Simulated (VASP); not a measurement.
# TiAu (Pm-3m) in VASP: further runs

The runs below take TiAu through single point, with PBEsol.

Everything below comes from runs of VASP 6.6.1. Logs are shortened: lines on timing, memory, paths and dates and some standing lists are left out, and cuts for length are marked.

## (1) The cell of the first run

It takes space group Pm-3m (No. 221, cubic). Conventional cell: a = 3.188 Å, b = 3.188 Å, c = 3.188 Å, α = 90.00°, β = 90.00°, γ = 90.00°. Within 3.6 Å of Ti (site symmetry m-3m) lie 8 Au at 2.76 Å and 6 Ti at 3.19 Å. Au (site symmetry m-3m) has 8 Ti at 2.76 Å and 6 Au at 3.19 Å within 3.6 Å.

## (2) Single point, PBEsol (16.19 Å³/atom)

Input file INCAR:

```
SYSTEM = TiAu
  PREC = Accurate
  ENCUT = 520
  EDIFF = 1E-7
  ISMEAR = -1
  SIGMA = 0.08
  LREAL = .FALSE.
  LASPH = .TRUE.
  NELM = 100
  ALGO = Normal
  ISIF = 2
  LWAVE = .FALSE.
  LCHARG = .FALSE.
  GGA = PS
  NBANDS = 18
```

Input file KPOINTS:

```
regular mesh
0
G
  10 10 10
  0 0 0
```

Input file POSCAR:

```
TiAu
1.0
    3.1875731978      0.0000000000      0.0000000000
    0.0000000000      3.1875731978      0.0000000000
    0.0000000000      0.0000000000      3.1875731978
Ti Au
1 1
Direct
    0.5000000000      0.5000000000      0.5000000000
    0.0000000000      0.0000000000      0.0000000000
```

Potentials or basis: VASP PAW PBE potentials, release 64 (Ti_sv, Au).

Started as:

```console
$ cat potpaw_PBE.64/Ti_sv/POTCAR potpaw_PBE.64/Au/POTCAR > POTCAR
$ mpirun -np 1 vasp_std > vasp.out
```

OUTCAR:

```text
SYSTEM = TiAu
   PREC = Accurate
   ENCUT = 520
   EDIFF = 1E-7
   ISMEAR = -1
   LREAL = .FALSE.
   LASPH = .TRUE.
   NELM = 100
   ISIF = 2
   GGA = PS

 ion  position               nearest neighbor table
   1  0.500  0.500  0.500-   2 2.76   2 2.76   2 2.76   2 2.76   2 2.76   2 2.76   2 2.76   2 2.76

   2  0.000  0.000  0.000-   1 2.76   1 2.76   1 2.76   1 2.76   1 2.76   1 2.76   1 2.76   1 2.76

  LATTYP: Found a simple cubic cell.
 ALAT       =     3.1875731978

  Lattice vectors:

 A1 = (   3.1875731978,   0.0000000000,   0.0000000000)
 A2 = (   0.0000000000,   3.1875731978,   0.0000000000)
 A3 = (   0.0000000000,   0.0000000000,   3.1875731978)

Analysis of symmetry for initial positions (statically):
=====================================================================
 Subroutine PRICEL returns:
 Original cell was already a primitive cell.

 Routine SETGRP: Setting up the symmetry group for a
 simple cubic supercell.

 Subroutine GETGRP returns: Found 48 space group operations
 (whereof 48 operations were pure point group operations)
 out of a pool of 48 trial point group operations.

The static configuration has the point symmetry O_h .

Analysis of symmetry for dynamics (positions and initial velocities):
=====================================================================
 Subroutine PRICEL returns:
 Original cell was already a primitive cell.

 Routine SETGRP: Setting up the symmetry group for a
 simple cubic supercell.

 Subroutine GETGRP returns: Found 48 space group operations
 (whereof 48 operations were pure point group operations)
 out of a pool of 48 trial point group operations.

The dynamic configuration has the point symmetry O_h .

 Subroutine INISYM returns: Found 48 space group operations
 (whereof 48 operations are pure point group operations),
 and found     1 'primitive' translations

----------------------------------------------------------------------------------------

                                     Primitive cell

  volume of cell :      32.3877

  direct lattice vectors                    reciprocal lattice vectors
     3.187573198  0.000000000  0.000000000     0.313718286  0.000000000  0.000000000
     0.000000000  3.187573198  0.000000000     0.000000000  0.313718286  0.000000000
     0.000000000  0.000000000  3.187573198     0.000000000  0.000000000  0.313718286

  length of vectors
     3.187573198  3.187573198  3.187573198     0.313718286  0.313718286  0.313718286

  position of ions in fractional coordinates (direct lattice)
     0.500000000  0.500000000  0.500000000
     0.000000000  0.000000000  0.000000000

  ion indices of the primitive-cell ions
   primitive index   ion index
                 1           1
                 2           2

----------------------------------------------------------------------------------------

 KPOINTS: regular mesh

Automatic generation of k-mesh.
 Grid dimensions read from file:
 generate k-points for:   10   10   10

 Generating k-lattice:

  Cartesian coordinates                     Fractional coordinates (reciprocal lattice)
     0.031371829  0.000000000  0.000000000     0.100000000  0.000000000  0.000000000
     0.000000000  0.031371829  0.000000000     0.000000000  0.100000000  0.000000000
     0.000000000  0.000000000  0.031371829     0.000000000  0.000000000  0.100000000

  Length of vectors
     0.031371829  0.031371829  0.031371829

  Shift w.r.t. Gamma in fractional coordinates (k-lattice)
     0.000000000  0.000000000  0.000000000

 Subroutine IBZKPT returns following result:
 ===========================================

 Found     56 irreducible k-points:

 Following reciprocal coordinates:
            Coordinates               Weight
  0.000000  0.000000  0.000000      1.000000
  0.100000  0.000000  0.000000      6.000000
  0.200000  0.000000  0.000000      6.000000
  0.300000  0.000000  0.000000      6.000000
  0.400000  0.000000  0.000000      6.000000
  0.500000  0.000000  0.000000      3.000000
[... 16 lines left out ...]
  0.200000  0.100000  0.100000     24.000000
  0.300000  0.100000  0.100000     24.000000
 [... further k-points ...]
   k-points           NKPTS =     56   k-points in BZ     NKDIM =     56   number of bands    NBANDS=     18
   number of dos      NEDOS =    301   number of ions     NIONS =      2
   total plane-waves  NPLWV =  13824
   dimension x,y,z NGX =    24 NGY =   24 NGZ =   24
   dimension x,y,z NGXF=    48 NGYF=   48 NGZF=   48
   ions per type =               1   1
   NGX,Y,Z   is equivalent  to a cutoff of  12.52, 12.52, 12.52 a.u.
   NGXF,Y,Z  is equivalent  to a cutoff of  25.03, 25.03, 25.03 a.u.
 SYSTEM =  TiAu
   PREC   = accura    normal or accurate (medium, high low for compatibility)
   ISTART =      0    job   : 0-new  1-cont  2-samecut
   ICHARG =      2    charge: 1-file 2-atom 10-const
   ISPIN  =      1    spin polarized calculation?
   LNONCOLLINEAR =      F non collinear calculations
   LSORBIT =      F    spin-orbit coupling
   LASPH  =      T    aspherical Exc in radial PAW
   ENCUT  =  520.0 eV  38.22 Ry    6.18 a.u.   5.93  5.93  5.93*2*pi/ulx,y,z
   NELM   =    100;   NELMIN=  2; NELMDL= -5     # of ELM steps
   EDIFF  = 0.1E-06   stopping-criterion for ELM
   LREAL  =      F    real-space projection
   EDIFFG = 0.1E-05   stopping-criterion for IOM
   NSW    =      0    number of steps for IOM
   IBRION =     -1    ionic relax: 0-MD 1-quasi-New 2-CG
   NFREE  =      0    steps in history (QN), initial steepest desc. (CG)
   ISIF   =      2    stress and relaxation
   ISYM   =      2    0-nonsym 1-usesym 2-fastsym
   POTIM  = 0.5000    time-step for ionic-motion
   TEBEG  =    0.0;   TEEND  =   0.0 temperature during run
   PSTRESS=    0.0 pullay stress
   NELECT =      23.0000    total number of electrons
   NUPDOWN=      -1.0000    fix difference up-down
   EMIN   =  10.00;   EMAX   =-10.00  energy-range for DOS
   EFERMI =   0.00;   METHOD = LEGACY
   ISMEAR =    -1;   SIGMA  =   0.08  broadening in eV -4-tet -1-fermi 0-gaus
   EFERMI_NEDOS =   21; number of points for ismear=-14 and -15
   IALGO  =     38    algorithm
   IMIX   =      4    mixing-type and parameters
     AMIX     =   0.40;   BMIX     =  1.00
     AMIX_MAG =   1.60;   BMIX_MAG =  1.00
  volume/ion in A,a.u.               =      16.19       109.28
  Fermi-wavevector in a.u.,A,eV,Ry     =   1.460575  2.760087 29.025038  2.133280
  Thomas-Fermi vector in A             =   2.577009
   LORBIT       =      0    0 simple, 1 ext, 2 COOP (PROOUT), +10 PAW based schemes
   GGA     = PS    functional components
   LHFCALC =     F    Hartree Fock is set to
   AEXX    =    0.0000 exact exchange contribution
   IVDW    =     0    specifies the selected vdW correction
   LEPSILON=     F    determine dielectric tensor
   LRPA    =     F    only Hartree local field effects (RPA)
 non-spin polarized calculation
  energy-cutoff  :      520.00
  volume of cell :       32.39
 maximum number of plane-waves:       912
 NGX is ok and might be reduce to    24
   NGX = 11   NGY = 11   NGZ = 11

 number of electron      22.9999999 magnetization

 Free energy of the ion-electron system (eV)
  ---------------------------------------------------
  ext. energy  EPLUGINS =         0.00000000
  ---------------------------------------------------
  free energy    TOTEN  =       -12.95995359 eV

  energy without entropy =      -12.89261016  energy(sigma->0) =      -12.92628187

 E-fermi :  10.0203     XC(G=0): -12.6001

 val. band max:       10.0109006029   @ k =   0.2000   0.2000   0.0000
 cond. band min:      10.0318551257   @ k =   0.5000   0.2000   0.2000
 fundamental gap:      0.0209545228
 Fermi energy:        10.0203410062

 k-point     1 :       0.0000    0.0000    0.0000
  band No.  band energies     occupation
      1     -47.1163      2.00000
      2     -23.3915      2.00000
      3     -23.3915      2.00000
      4     -23.3915      2.00000
      5       0.9238      2.00000
      6       3.3805      2.00000
[... 10 lines left out ...]
     17      16.9963      0.00000
     18      16.9963      0.00000

 k-point     2 :       0.1000    0.0000    0.0000
  band No.  band energies     occupation
      1     -47.1148      2.00000
      2     -23.4077      2.00000
      3     -23.3907      2.00000
      4     -23.3907      2.00000
      5       1.1087      2.00000
      6       3.4363      2.00000
[... 10 lines left out ...]
     17      17.5159      0.00000
     18      17.5159      0.00000

 k-point     3 :       0.2000    0.0000    0.0000
  band No.  band energies     occupation
      1     -47.1111      2.00000
      2     -23.4500      2.00000
      3     -23.3884      2.00000
      4     -23.3884      2.00000
      5       1.6291      2.00000
      6       3.5901      2.00000
[... 10 lines left out ...]
     17      18.8032      0.00000
     18      18.8032      0.00000

 k-point     4 :       0.3000    0.0000    0.0000
  band No.  band energies     occupation
      1     -47.1064      2.00000
      2     -23.5019      2.00000
      3     -23.3857      2.00000
      4     -23.3857      2.00000
      5       2.3528      2.00000
      6       3.7988      2.00000
[... 10 lines left out ...]
     17      20.4936      0.00000
     18      20.4936      0.00000

 k-point     5 :       0.4000    0.0000    0.0000
  band No.  band energies     occupation
      1     -47.1026      2.00000
      2     -23.5436      2.00000
      3     -23.3834      2.00000
      4     -23.3834      2.00000
      5       2.9871      2.00000
      6       3.9869      2.00000
[... 10 lines left out ...]
     17      22.3319      0.00000
     18      22.3319      0.00000

 k-point     6 :       0.5000    0.0000    0.0000
  band No.  band energies     occupation
      1     -47.1012      2.00000
      2     -23.5594      2.00000
      3     -23.3826      2.00000
      4     -23.3826      2.00000
      5       3.2265      2.00000
      6       4.0644      2.00000
[... 10 lines left out ...]
     17      23.5719      0.00000
     18      23.6021      0.00000

 k-point     7 :       0.1000    0.1000    0.0000
  band No.  band energies     occupation
      1     -47.1134      2.00000
      2     -23.4085      2.00000
      3     -23.4049      2.00000
      4     -23.3897      2.00000
      5       1.2894      2.00000
      6       3.5161      2.00000
[... 10 lines left out ...]
     17      16.7018      0.00000
     18      17.9471      0.00000

 k-point     8 :       0.2000    0.1000    0.0000
  band No.  band energies     occupation
      1     -47.1097      2.00000
      2     -23.4487      2.00000
      3     -23.4037      2.00000
      4     -23.3873      2.00000
      5       1.7950      2.00000
      6       3.6713      2.00000
[... 10 lines left out ...]
     17      17.7999      0.00000
     18      19.0840      0.00000
[... 229 lines left out ...]
     17      15.9823      0.00000
     18      18.9499      0.00000

 k-point    20 :       0.5000    0.4000    0.0000
  band No.  band energies     occupation
      1     -47.0897      2.00000
      2     -23.5320      2.00000
      3     -23.5152      2.00000
      4     -23.3672      2.00000
      5       3.3404      2.00000
      6       3.3448      2.00000
[... 10 lines left out ...]
     17      15.8933      0.00000
     18      18.4293      0.00000

 k-point    21 :       0.5000    0.5000    0.0000
  band No.  band energies     occupation
      1     -47.0885      2.00000
      2     -23.5291      2.00000
      3     -23.5291      2.00000
      4     -23.3656      2.00000
      5       3.2383      2.00000
      6       3.3172      2.00000
[... 10 lines left out ...]
     17      15.4778      0.00000
     18      18.0336      0.00000

 k-point    22 :       0.1000    0.1000    0.1000
  band No.  band energies     occupation
      1     -47.1120      2.00000
      2     -23.4088      2.00000
      3     -23.4040      2.00000
      4     -23.4040      2.00000
      5       1.4675      2.00000
      6       3.6278      2.00000
[... 10 lines left out ...]
     17      17.0372      0.00000
     18      17.0372      0.00000

 k-point    23 :       0.2000    0.1000    0.1000
  band No.  band energies     occupation
      1     -47.1084      2.00000
      2     -23.4472      2.00000
      3     -23.4034      2.00000
      4     -23.4017      2.00000
      5       1.9632      2.00000
      6       3.7630      2.00000
[... 10 lines left out ...]
     17      17.8822      0.00000
     18      18.2328      0.00000

 k-point    24 :       0.3000    0.1000    0.1000
  band No.  band energies     occupation
      1     -47.1038      2.00000
      2     -23.4978      2.00000
      3     -23.3992      2.00000
      4     -23.3990      2.00000
      5       2.6357      2.00000
      6       3.9463      2.00000
[... 10 lines left out ...]
     17      19.0361      0.00000
     18      19.7389      0.00000

 [... further k-points ...]

------------------------ aborting loop because EDIFF is reached ----------------------------------------

  FORCE on cell =-STRESS in cart. coord.  units (eV):
  Direction    XX          YY          ZZ          XY          YZ          ZX
  --------------------------------------------------------------------------------------
  -------------------------------------------------------------------------------------
  Total        0.9693960      0.9693960      0.9693960      0.0000000     -0.0000000     -0.0000000
  in kB       47.9547165     47.9547165     47.9547165      0.0000000     -0.0000000     -0.0000000
  external PRESSURE =      47.9547165 kB  Pullay stress =       0.0000000 kB

 VOLUME and BASIS-vectors are now :
 -----------------------------------------------------------------------------
  energy-cutoff  :      520.00
  volume of cell :       32.39
      direct lattice vectors                 reciprocal lattice vectors
     3.187573198  0.000000000  0.000000000     0.313718286  0.000000000  0.000000000
     0.000000000  3.187573198  0.000000000     0.000000000  0.313718286  0.000000000
     0.000000000  0.000000000  3.187573198     0.000000000  0.000000000  0.313718286

 POSITION                                       TOTAL-FORCE (eV/Angst)
 -----------------------------------------------------------------------------------
      1.59379      1.59379      1.59379         0.000000      0.000000      0.000000
      0.00000      0.00000      0.00000         0.000000      0.000000      0.000000
 -----------------------------------------------------------------------------------
    total drift:                                0.000000      0.000000     -0.000000

  FREE ENERGIE OF THE ION-ELECTRON SYSTEM (eV)
  ---------------------------------------------------
  free  energy   TOTEN  =       -12.9599535856 eV

  energy  without entropy=      -12.8926101602  energy(sigma->0) =      -12.92628187
```

Wall time 13 s (1 thread of Intel Xeon Platinum 8488C (Sapphire Rapids), shared host); peak memory 0.16 GiB.

Results:

- Free energy: -12.9600 eV
- Pressure: 4.8 GPa
- Band gap on the k mesh: zero (an odd number of electrons rules out a gap without spin polarisation)

Caveat: the pressure is far from zero, so the cell isn’t at rest at this level; the potentials were made for another functional, which shifts forces and pressure; spin-orbit coupling is left out, which moves the levels of the heavy elements.

## (3) Single point, PBEsol (16.54 Å³/atom)

This run uses another cell than the first one, of 16.54 Å³/atom.

Input file INCAR:

```
  PREC = Accurate
  ENCUT = 520
  EDIFF = 1E-7
  ISMEAR = -1
  SIGMA = 0.08
  LREAL = F
  LASPH = T
  NELM = 80
  ALGO = Normal
  ISIF = 2
  LWAVE = F
  LCHARG = F
  GGA = PS
  NBANDS = 18
```

Input file KPOINTS:

```
Automatic mesh
0
Gamma
  10 10 10
```

Input file POSCAR:

```
TiAu
1.0
    3.2100216360      0.0000000000      0.0000000000
    0.0000000000      3.2100216360      0.0000000000
    0.0000000000      0.0000000000      3.2100216360
Ti Au
1 1
Direct
    0.5000000000      0.5000000000      0.5000000000
    0.0000000000      0.0000000000      0.0000000000
```

Potentials or basis: VASP PAW PBE potentials, release 64 (Ti_sv, Au).

Started as:

```console
$ cat potpaw_PBE.64/Ti_sv/POTCAR potpaw_PBE.64/Au/POTCAR > POTCAR
$ mpirun -np 1 vasp_std > vasp.out
```

Run time: 13 s. Hardware: 1 thread of Intel Xeon Platinum 8488C (Sapphire Rapids), shared host; peak memory 0.16 GiB.

Results (log left out):

```
Free energy            : -12.9730 eV
Pressure               : 1.2 GPa
Band gap on the k mesh : zero (an odd number of electrons rules out a gap without spin polarisation)
```

Levels at points of the mesh, in eV from the Fermi level:
```
           k point  band 10  band 11  band 12  band 13  band 14  band 15
(0.00, 0.00, 0.00)    -4.47     0.31     0.31     2.08     2.08     2.08
(0.50, 0.00, 0.00)    -4.02    -2.40    -0.86     0.25     0.25     1.50
(0.50, 0.50, 0.00)    -2.08    -0.35    -0.35     0.76     2.07     2.07
(0.50, 0.50, 0.50)    -2.02    -2.02    -2.02     2.33     2.33     2.51
```

Caveat: the PAW data sets were made with another functional, which shifts forces and pressure a little; spin-orbit coupling is left out, which moves the levels of the heavy elements.
